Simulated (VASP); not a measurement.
# As3Ir (Im-3) in VASP: notebook

The runs below take As3Ir through single point, with r2SCAN.

Everything below comes from runs of VASP 6.6.1. Logs are shortened: lines on timing, memory, paths and dates and some standing lists are left out, and cuts for length are marked.

## 1. The cell of the first run

The structure is cubic, space group Im-3 (No. 204). Conventional cell: a = 8.513 Å, b = 8.513 Å, c = 8.513 Å, α = 90.00°, β = 90.00°, γ = 90.00°. As (site symmetry m) has 2 Ir at 2.45 Å and 6 As at 2.47 to 3.29 Å within 3.3 Å. Ir (site symmetry -3) has 6 As at 2.45 Å within 3.2 Å.

## 2. Single point, r2SCAN

File POSCAR:

```
As3Ir
1.0
   -4.2562876942      4.2562876942      4.2562876942
    4.2562876942     -4.2562876942      4.2562876942
    4.2562876942      4.2562876942     -4.2562876942
As Ir
12 4
Direct
    0.4929231132      0.1450006542      0.3479224590
    0.7970781952      0.1450006542      0.6520775410
    0.5070768868      0.8549993458      0.6520775410
    0.2029218048      0.8549993458      0.3479224590
    0.3479224590      0.4929231132      0.1450006542
    0.6520775410      0.7970781952      0.1450006542
    0.6520775410      0.5070768868      0.8549993458
    0.3479224590      0.2029218048      0.8549993458
    0.1450006542      0.3479224590      0.4929231132
    0.1450006542      0.6520775410      0.7970781952
    0.8549993458      0.6520775410      0.5070768868
    0.8549993458      0.3479224590      0.2029218048
    0.5000000000      0.5000000000      0.5000000000
    0.0000000000      0.0000000000      0.5000000000
    0.5000000000      0.0000000000      0.0000000000
    0.0000000000      0.5000000000      0.0000000000
```

File INCAR.step1:

```
SYSTEM = As3Ir
PREC = Accurate
ENCUT = 520
ISMEAR = -1
SIGMA = 0.02
LREAL = Auto
LASPH = .True.
NELM = 80
NBANDS = 62
GGA = PE
ALGO = Normal
EDIFF = 1E-4
LWAVE = .True.
LCHARG = .False.
```

File INCAR.step2:

```
SYSTEM = As3Ir
PREC = Accurate
ENCUT = 520
EDIFF = 1E-6
ISMEAR = -1
SIGMA = 0.02
LREAL = Auto
LASPH = .True.
NELM = 80
ALGO = Normal
ISIF = 2
LWAVE = .False.
LCHARG = .False.
METAGGA = R2SCAN
LMIXTAU = .True.
NBANDS = 62
ISTART = 1
```

File KPOINTS:

```
regular mesh
0
Gamma
  6 6 6
  0 0 0
```

Potentials or basis: VASP PAW PBE potentials, release 64 (As, Ir).

Command:

```sh
cat potpaw_PBE.64/As/POTCAR potpaw_PBE.64/Ir/POTCAR > POTCAR
cp INCAR.step1 INCAR
mpirun -np 1 vasp_std > vasp.out
cp INCAR.step2 INCAR
mpirun -np 1 vasp_std > vasp.out
```

OUTCAR:

```text
SYSTEM = As3Ir
   PREC = Accurate
   ENCUT = 520
   EDIFF = 1E-6
   ISMEAR = -1
   LREAL = Auto
   LASPH = .True.
   NELM = 80
   ISIF = 2
   METAGGA = R2SCAN
   ISTART = 1

 ion  position               nearest neighbor table
   1  0.493  0.145  0.348-  13 2.45  15 2.45   4 2.47   2 2.59
   2  0.797  0.145  0.652-  14 2.45  16 2.45   3 2.47   1 2.59
   3  0.507  0.855  0.652-  13 2.45  15 2.45   2 2.47   4 2.59
   4  0.203  0.855  0.348-  14 2.45  16 2.45   1 2.47   3 2.59
   5  0.348  0.493  0.145-  13 2.45  16 2.45   8 2.47   6 2.59
   6  0.652  0.797  0.145-  15 2.45  14 2.45   7 2.47   5 2.59
   7  0.652  0.507  0.855-  13 2.45  16 2.45   6 2.47   8 2.59
   8  0.348  0.203  0.855-  15 2.45  14 2.45   5 2.47   7 2.59
   9  0.145  0.348  0.493-  13 2.45  14 2.45  12 2.47  10 2.59
  10  0.145  0.652  0.797-  16 2.45  15 2.45  11 2.47   9 2.59
  11  0.855  0.652  0.507-  13 2.45  14 2.45  10 2.47  12 2.59
  12  0.855  0.348  0.203-  16 2.45  15 2.45   9 2.47  11 2.59
  13  0.500  0.500  0.500-   1 2.45   3 2.45   5 2.45   7 2.45   9 2.45  11 2.45
  14  0.000  0.000  0.500-   2 2.45   4 2.45   9 2.45  11 2.45   6 2.45   8 2.45
  15  0.500  0.000  0.000-   6 2.45   8 2.45   1 2.45   3 2.45  10 2.45  12 2.45
  16  0.000  0.500  0.000-  10 2.45  12 2.45   5 2.45   7 2.45   2 2.45   4 2.45

  LATTYP: Found a body centered cubic cell.
 ALAT       =     8.5125753884

  Lattice vectors:

 A1 = (  -4.2562876942,   4.2562876942,   4.2562876942)
 A2 = (   4.2562876942,  -4.2562876942,   4.2562876942)
 A3 = (   4.2562876942,   4.2562876942,  -4.2562876942)

Analysis of symmetry for initial positions (statically):
=====================================================================
 Subroutine PRICEL returns:
 Original cell was already a primitive cell.

 Routine SETGRP: Setting up the symmetry group for a
 body centered cubic supercell.

 Subroutine GETGRP returns: Found 24 space group operations
 (whereof 24 operations were pure point group operations)
 out of a pool of 48 trial point group operations.

The static configuration has the point symmetry T_h .

Analysis of symmetry for dynamics (positions and initial velocities):
=====================================================================
 Subroutine PRICEL returns:
 Original cell was already a primitive cell.

 Routine SETGRP: Setting up the symmetry group for a
 body centered cubic supercell.

 Subroutine GETGRP returns: Found 24 space group operations
 (whereof 24 operations were pure point group operations)
 out of a pool of 48 trial point group operations.

The dynamic configuration has the point symmetry T_h .

 Subroutine INISYM returns: Found 24 space group operations
 (whereof 24 operations are pure point group operations),
 and found     1 'primitive' translations

----------------------------------------------------------------------------------------

                                     Primitive cell

  volume of cell :     308.4274

  direct lattice vectors                    reciprocal lattice vectors
    -4.256287694  4.256287694  4.256287694     0.000000000  0.117473262  0.117473262
     4.256287694 -4.256287694  4.256287694     0.117473262  0.000000000  0.117473262
     4.256287694  4.256287694 -4.256287694     0.117473262  0.117473262  0.000000000

  length of vectors
     7.372106538  7.372106538  7.372106538     0.166132281  0.166132281  0.166132281

  position of ions in fractional coordinates (direct lattice)
     0.492923113  0.145000654  0.347922459
     0.797078195  0.145000654  0.652077541
     0.507076887  0.854999346  0.652077541
     0.202921805  0.854999346  0.347922459
     0.347922459  0.492923113  0.145000654
     0.652077541  0.797078195  0.145000654
[... 8 lines left out ...]
     0.500000000  0.000000000  0.000000000
     0.000000000  0.500000000  0.000000000

  ion indices of the primitive-cell ions
   primitive index   ion index
                 1           1
                 2           2
                 3           3
                 4           4
                 5           5
                 6           6
[... 8 lines left out ...]
                15          15
                16          16

----------------------------------------------------------------------------------------

 KPOINTS: regular mesh

Automatic generation of k-mesh.
 Grid dimensions read from file:
 generate k-points for:    6    6    6

 Generating k-lattice:

  Cartesian coordinates                     Fractional coordinates (reciprocal lattice)
     0.000000000  0.019578877  0.019578877     0.166666667  0.000000000  0.000000000
     0.019578877  0.000000000  0.019578877     0.000000000  0.166666667  0.000000000
     0.019578877  0.019578877  0.000000000     0.000000000  0.000000000  0.166666667

  Length of vectors
     0.027688713  0.027688713  0.027688713

  Shift w.r.t. Gamma in fractional coordinates (k-lattice)
     0.000000000  0.000000000  0.000000000

 Subroutine IBZKPT returns following result:
 ===========================================

 Found     18 irreducible k-points:

 Following reciprocal coordinates:
            Coordinates               Weight
  0.000000  0.000000  0.000000      1.000000
  0.166667  0.000000  0.000000     12.000000
  0.333333  0.000000  0.000000     12.000000
  0.500000  0.000000  0.000000      6.000000
  0.166667  0.166667  0.000000     24.000000
  0.333333  0.166667 -0.000000     24.000000
[... 10 lines left out ...]
  0.500000  0.500000  0.333333     12.000000
  0.500000  0.500000  0.500000      1.000000
   k-points           NKPTS =     18   k-points in BZ     NKDIM =     18   number of bands    NBANDS=     62
   number of dos      NEDOS =    301   number of ions     NIONS =     16
   total plane-waves  NPLWV = 175616
   dimension x,y,z NGX =    56 NGY =   56 NGZ =   56
   dimension x,y,z NGXF=   112 NGYF=  112 NGZF=  112
   ions per type =              12   4
   NGX,Y,Z   is equivalent  to a cutoff of  12.63, 12.63, 12.63 a.u.
   NGXF,Y,Z  is equivalent  to a cutoff of  25.26, 25.26, 25.26 a.u.
 SYSTEM =  As3Ir
   PREC   = accura    normal or accurate (medium, high low for compatibility)
   ISTART =      1    job   : 0-new  1-cont  2-samecut
   ICHARG =      0    charge: 1-file 2-atom 10-const
   ISPIN  =      1    spin polarized calculation?
   LNONCOLLINEAR =      F non collinear calculations
   LSORBIT =      F    spin-orbit coupling
   LASPH  =      T    aspherical Exc in radial PAW
   ENCUT  =  520.0 eV  38.22 Ry    6.18 a.u.  13.71 13.71 13.71*2*pi/ulx,y,z
   NELM   =     80;   NELMIN=  2; NELMDL=  0     # of ELM steps
   EDIFF  = 0.1E-05   stopping-criterion for ELM
   LREAL  =      T    real-space projection
   EDIFFG = 0.1E-04   stopping-criterion for IOM
   NSW    =      0    number of steps for IOM
   IBRION =     -1    ionic relax: 0-MD 1-quasi-New 2-CG
   NFREE  =      0    steps in history (QN), initial steepest desc. (CG)
   ISIF   =      2    stress and relaxation
   ISYM   =      2    0-nonsym 1-usesym 2-fastsym
   POTIM  = 0.5000    time-step for ionic-motion
   TEBEG  =    0.0;   TEEND  =   0.0 temperature during run
   PSTRESS=    0.0 pullay stress
   NELECT =      96.0000    total number of electrons
   NUPDOWN=      -1.0000    fix difference up-down
   EMIN   =  10.00;   EMAX   =-10.00  energy-range for DOS
   EFERMI =   0.00;   METHOD = LEGACY
   ISMEAR =    -1;   SIGMA  =   0.02  broadening in eV -4-tet -1-fermi 0-gaus
   EFERMI_NEDOS =   21; number of points for ismear=-14 and -15
   IALGO  =     38    algorithm
   IMIX   =      4    mixing-type and parameters
     AMIX     =   0.40;   BMIX     =  1.00
     AMIX_MAG =   1.60;   BMIX_MAG =  1.00
  volume/ion in A,a.u.               =      19.28       130.09
  Fermi-wavevector in a.u.,A,eV,Ry     =   1.109467  2.096588 16.747634  1.230916
  Thomas-Fermi vector in A             =   2.246007
   LORBIT       =      0    0 simple, 1 ext, 2 COOP (PROOUT), +10 PAW based schemes
   METAGGA = R2SCAN    functional components
   LHFCALC =     F    Hartree Fock is set to
   AEXX    =    0.0000 exact exchange contribution
   IVDW    =     0    specifies the selected vdW correction
   LEPSILON=     F    determine dielectric tensor
   LRPA    =     F    only Hartree local field effects (RPA)
 non-spin polarized calculation
  energy-cutoff  :      520.00
  volume of cell :      308.43
 maximum number of plane-waves:      8391
   NGX = 27   NGY = 27   NGZ = 27

 number of electron      96.0000000 magnetization

 Free energy of the ion-electron system (eV)
  ---------------------------------------------------
  ext. energy  EPLUGINS =         0.00000000
  ---------------------------------------------------
  free energy    TOTEN  =      -394.05473911 eV

  energy without entropy =     -394.05473840  energy(sigma->0) =     -394.05473876

 E-fermi :   6.6495     XC(G=0): -11.2817

 val. band max:        6.4774198683   @ k =   0.0000   0.0000   0.0000
 cond. band min:       6.8452051172   @ k =   0.0000   0.0000   0.0000
 fundamental gap:      0.3677852489
 Fermi energy:         6.6495123419

 k-point     1 :       0.0000    0.0000    0.0000
  band No.  band energies     occupation
      1      -9.3042      2.00000
      2      -7.5276      2.00000
      3      -7.5276      2.00000
      4      -5.8348      2.00000
      5      -5.8348      2.00000
      6      -5.8348      2.00000
[... 52 lines left out ...]
     59       9.3961      0.00000
     60       9.9082      0.00000

 k-point     2 :       0.1667    0.0000    0.0000
  band No.  band energies     occupation
      1      -9.2036      2.00000
      2      -7.6119      2.00000
      3      -7.5395      2.00000
      4      -6.0849      2.00000
      5      -5.9772      2.00000
      6      -5.8248      2.00000
[... 997 lines left out ...]
     59       9.6721      0.00000
     60       9.9433      0.00000

 k-point    18 :       0.5000    0.5000    0.5000
  band No.  band energies     occupation
      1      -8.0960      2.00000
      2      -8.0960      2.00000
      3      -7.2646      2.00000
      4      -7.0812      2.00000
      5      -7.0812      2.00000
      6      -7.0812      2.00000
[... 52 lines left out ...]
     59       9.7041      0.00000
     60       9.7041      0.00000
 [bands above 60 left out]

------------------------ aborting loop because EDIFF is reached ----------------------------------------

  FORCE on cell =-STRESS in cart. coord.  units (eV):
  Direction    XX          YY          ZZ          XY          YZ          ZX
  --------------------------------------------------------------------------------------
  -------------------------------------------------------------------------------------
  Total        0.6978812      0.6978812      0.6978812      0.0000000      0.0000000     -0.0000000
  in kB        3.6252599      3.6252599      3.6252599      0.0000000      0.0000000     -0.0000000
  external PRESSURE =       3.6252599 kB  Pullay stress =       0.0000000 kB

 VOLUME and BASIS-vectors are now :
 -----------------------------------------------------------------------------
  energy-cutoff  :      520.00
  volume of cell :      308.43
      direct lattice vectors                 reciprocal lattice vectors
    -4.256287694  4.256287694  4.256287694     0.000000000  0.117473262  0.117473262
     4.256287694 -4.256287694  4.256287694     0.117473262  0.000000000  0.117473262
     4.256287694  4.256287694 -4.256287694     0.117473262  0.117473262  0.000000000

 POSITION                                       TOTAL-FORCE (eV/Angst)
 -----------------------------------------------------------------------------------
      0.00000      2.96172      1.23433        -0.000000     -0.004830      0.010073
     -0.00000      5.55086      1.23433        -0.000000      0.004830      0.010073
      4.25629      1.29457      3.02196        -0.000000      0.004830     -0.010073
      4.25629     -1.29457      3.02196        -0.000000     -0.004830     -0.010073
      1.23433      0.00000      2.96172         0.010073      0.000000     -0.004830
      1.23433     -0.00000      5.55086         0.010073      0.000000      0.004830
[... 8 lines left out ...]
     -2.12814      2.12814      2.12814        -0.000000      0.000000      0.000000
      2.12814     -2.12814      2.12814        -0.000000      0.000000      0.000000
 -----------------------------------------------------------------------------------
    total drift:                                0.000000      0.000000     -0.000000

  FREE ENERGIE OF THE ION-ELECTRON SYSTEM (eV)
  ---------------------------------------------------
  free  energy   TOTEN  =      -394.0547391076 eV

  energy  without entropy=     -394.0547384039  energy(sigma->0) =     -394.05473876
```

Wall time 22 min (1 thread of Intel Xeon Platinum 8488C (Sapphire Rapids), shared host); peak memory 0.59 GiB.

Results:

```yaml
Free_energy: -394.0547 eV
Pressure: 0.4 GPa
Largest_force: 0.011 eV/Å
Band_gap_on_the_k_mesh: 0.37 eV
```

Forces in eV/Å, atoms in the order of the input:
```
As   0.000 -0.005  0.010
As   0.000  0.005  0.010
As   0.000  0.005 -0.010
As   0.000 -0.005 -0.010
As   0.010  0.000 -0.005
As   0.010  0.000  0.005
As  -0.010  0.000  0.005
As  -0.010  0.000 -0.005
As  -0.005  0.010  0.000
As   0.005  0.010  0.000
As   0.005 -0.010  0.000
As  -0.005 -0.010  0.000
Ir   0.000  0.000  0.000
Ir   0.000  0.000  0.000
Ir   0.000  0.000  0.000
Ir   0.000  0.000  0.000
```

Levels at points of the mesh, in eV from the valence-band top:
| k point | band 44 | band 45 | band 46 | band 47 | band 48 | band 49 | band 50 | band 51 | band 52 | band 53 |
| --- | --- | --- | --- | --- | --- | --- | --- | --- | --- | --- |
| (0.00, 0.00, 0.00) | -1.94 | -1.59 | -1.59 | -1.45 | 0.00 | 0.37 | 0.37 | 0.37 | 0.88 | 0.88 |
| (0.50, 0.00, 0.00) | -2.07 | -1.94 | -1.78 | -1.53 | -1.42 | 0.67 | 0.87 | 1.16 | 1.21 | 1.50 |
| (0.50, 0.50, 0.50) | -2.61 | -2.61 | -2.23 | -2.23 | -2.23 | 1.00 | 1.00 | 1.00 | 1.38 | 1.38 |

Caveat: the PAW data sets were made with another functional, which shifts forces and pressure a little; spin-orbit coupling is left out, which moves the levels of the heavy elements. A k mesh can miss the band edges.

## 3. Single point, r2SCAN

File POSCAR:

```
As3Ir
1.0
   -4.2562876900      4.2562876900      4.2562876900
    4.2562876900     -4.2562876900      4.2562876900
    4.2562876900      4.2562876900     -4.2562876900
As Ir
12 4
Direct
    0.4929231100      0.1450006500      0.3479224600
    0.7970782000      0.1450006500      0.6520775400
    0.5070768900      0.8549993500      0.6520775400
    0.2029218000      0.8549993500      0.3479224600
    0.3479224600      0.4929231100      0.1450006500
    0.6520775400      0.7970782000      0.1450006500
    0.6520775400      0.5070768900      0.8549993500
    0.3479224600      0.2029218000      0.8549993500
    0.1450006500      0.3479224600      0.4929231100
    0.1450006500      0.6520775400      0.7970782000
    0.8549993500      0.6520775400      0.5070768900
    0.8549993500      0.3479224600      0.2029218000
    0.5000000000      0.5000000000      0.5000000000
    0.0000000000      0.0000000000      0.5000000000
    0.5000000000      0.0000000000      0.0000000000
    0.0000000000      0.5000000000      0.0000000000
```

File INCAR.step1:

```
SYSTEM = As3Ir
PREC = Accurate
ENCUT = 520
ISMEAR = -1
SIGMA = 0.02
LREAL = Auto
LASPH = .TRUE.
NELM = 100
NBANDS = 62
GGA = PE
ALGO = Normal
EDIFF = 1E-4
LWAVE = .TRUE.
LCHARG = .FALSE.
```

File INCAR.step2:

```
SYSTEM = As3Ir
PREC = Accurate
ENCUT = 520
EDIFF = 1E-7
ISMEAR = -1
SIGMA = 0.02
LREAL = Auto
LASPH = .TRUE.
NELM = 100
ALGO = Normal
ISIF = 2
LWAVE = .FALSE.
LCHARG = .FALSE.
METAGGA = R2SCAN
LMIXTAU = .TRUE.
NBANDS = 62
ISTART = 1
```

File KPOINTS:

```
regular mesh
0
G
  6 6 6
  0 0 0
```

Potentials or basis: VASP PAW PBE potentials, release 64 (As, Ir).

Command:

```sh
cat potpaw_PBE.64/As/POTCAR potpaw_PBE.64/Ir/POTCAR > POTCAR
cp INCAR.step1 INCAR
mpirun -np 1 vasp_std > vasp.out
cp INCAR.step2 INCAR
mpirun -np 1 vasp_std > vasp.out
```

Wall time 30 min (1 thread of Intel Xeon Platinum 8488C (Sapphire Rapids), shared host); peak memory 0.58 GiB.

Results (log left out):

```
Free energy            : -394.0547 eV
Pressure               : 0.4 GPa
Largest force          : 0.011 eV/Å
Band gap on the k mesh : 0.37 eV
```

Forces on the atoms (eV/Å):
```
As   0.000 -0.005  0.010
As   0.000  0.005  0.010
As   0.000  0.005 -0.010
As   0.000 -0.005 -0.010
As   0.010  0.000 -0.005
As   0.010  0.000  0.005
As  -0.010  0.000  0.005
As  -0.010  0.000 -0.005
As  -0.005  0.010  0.000
As   0.005  0.010  0.000
As   0.005 -0.010  0.000
As  -0.005 -0.010  0.000
Ir   0.000  0.000  0.000
Ir   0.000  0.000  0.000
Ir   0.000  0.000  0.000
Ir   0.000  0.000  0.000
```

Levels at points of the mesh, in eV from the valence-band top:
```
           k point  band 46  band 47  band 48  band 49  band 50  band 51
(0.00, 0.00, 0.00)    -1.59    -1.45     0.00     0.37     0.37     0.37
(0.50, 0.00, 0.00)    -1.78    -1.53    -1.42     0.67     0.87     1.16
(0.50, 0.50, 0.50)    -2.23    -2.23    -2.23     1.00     1.00     1.00
```

Caveat: the PAW data sets were made with another functional, which shifts forces and pressure a little; spin-orbit coupling is left out, which moves the levels of the heavy elements.
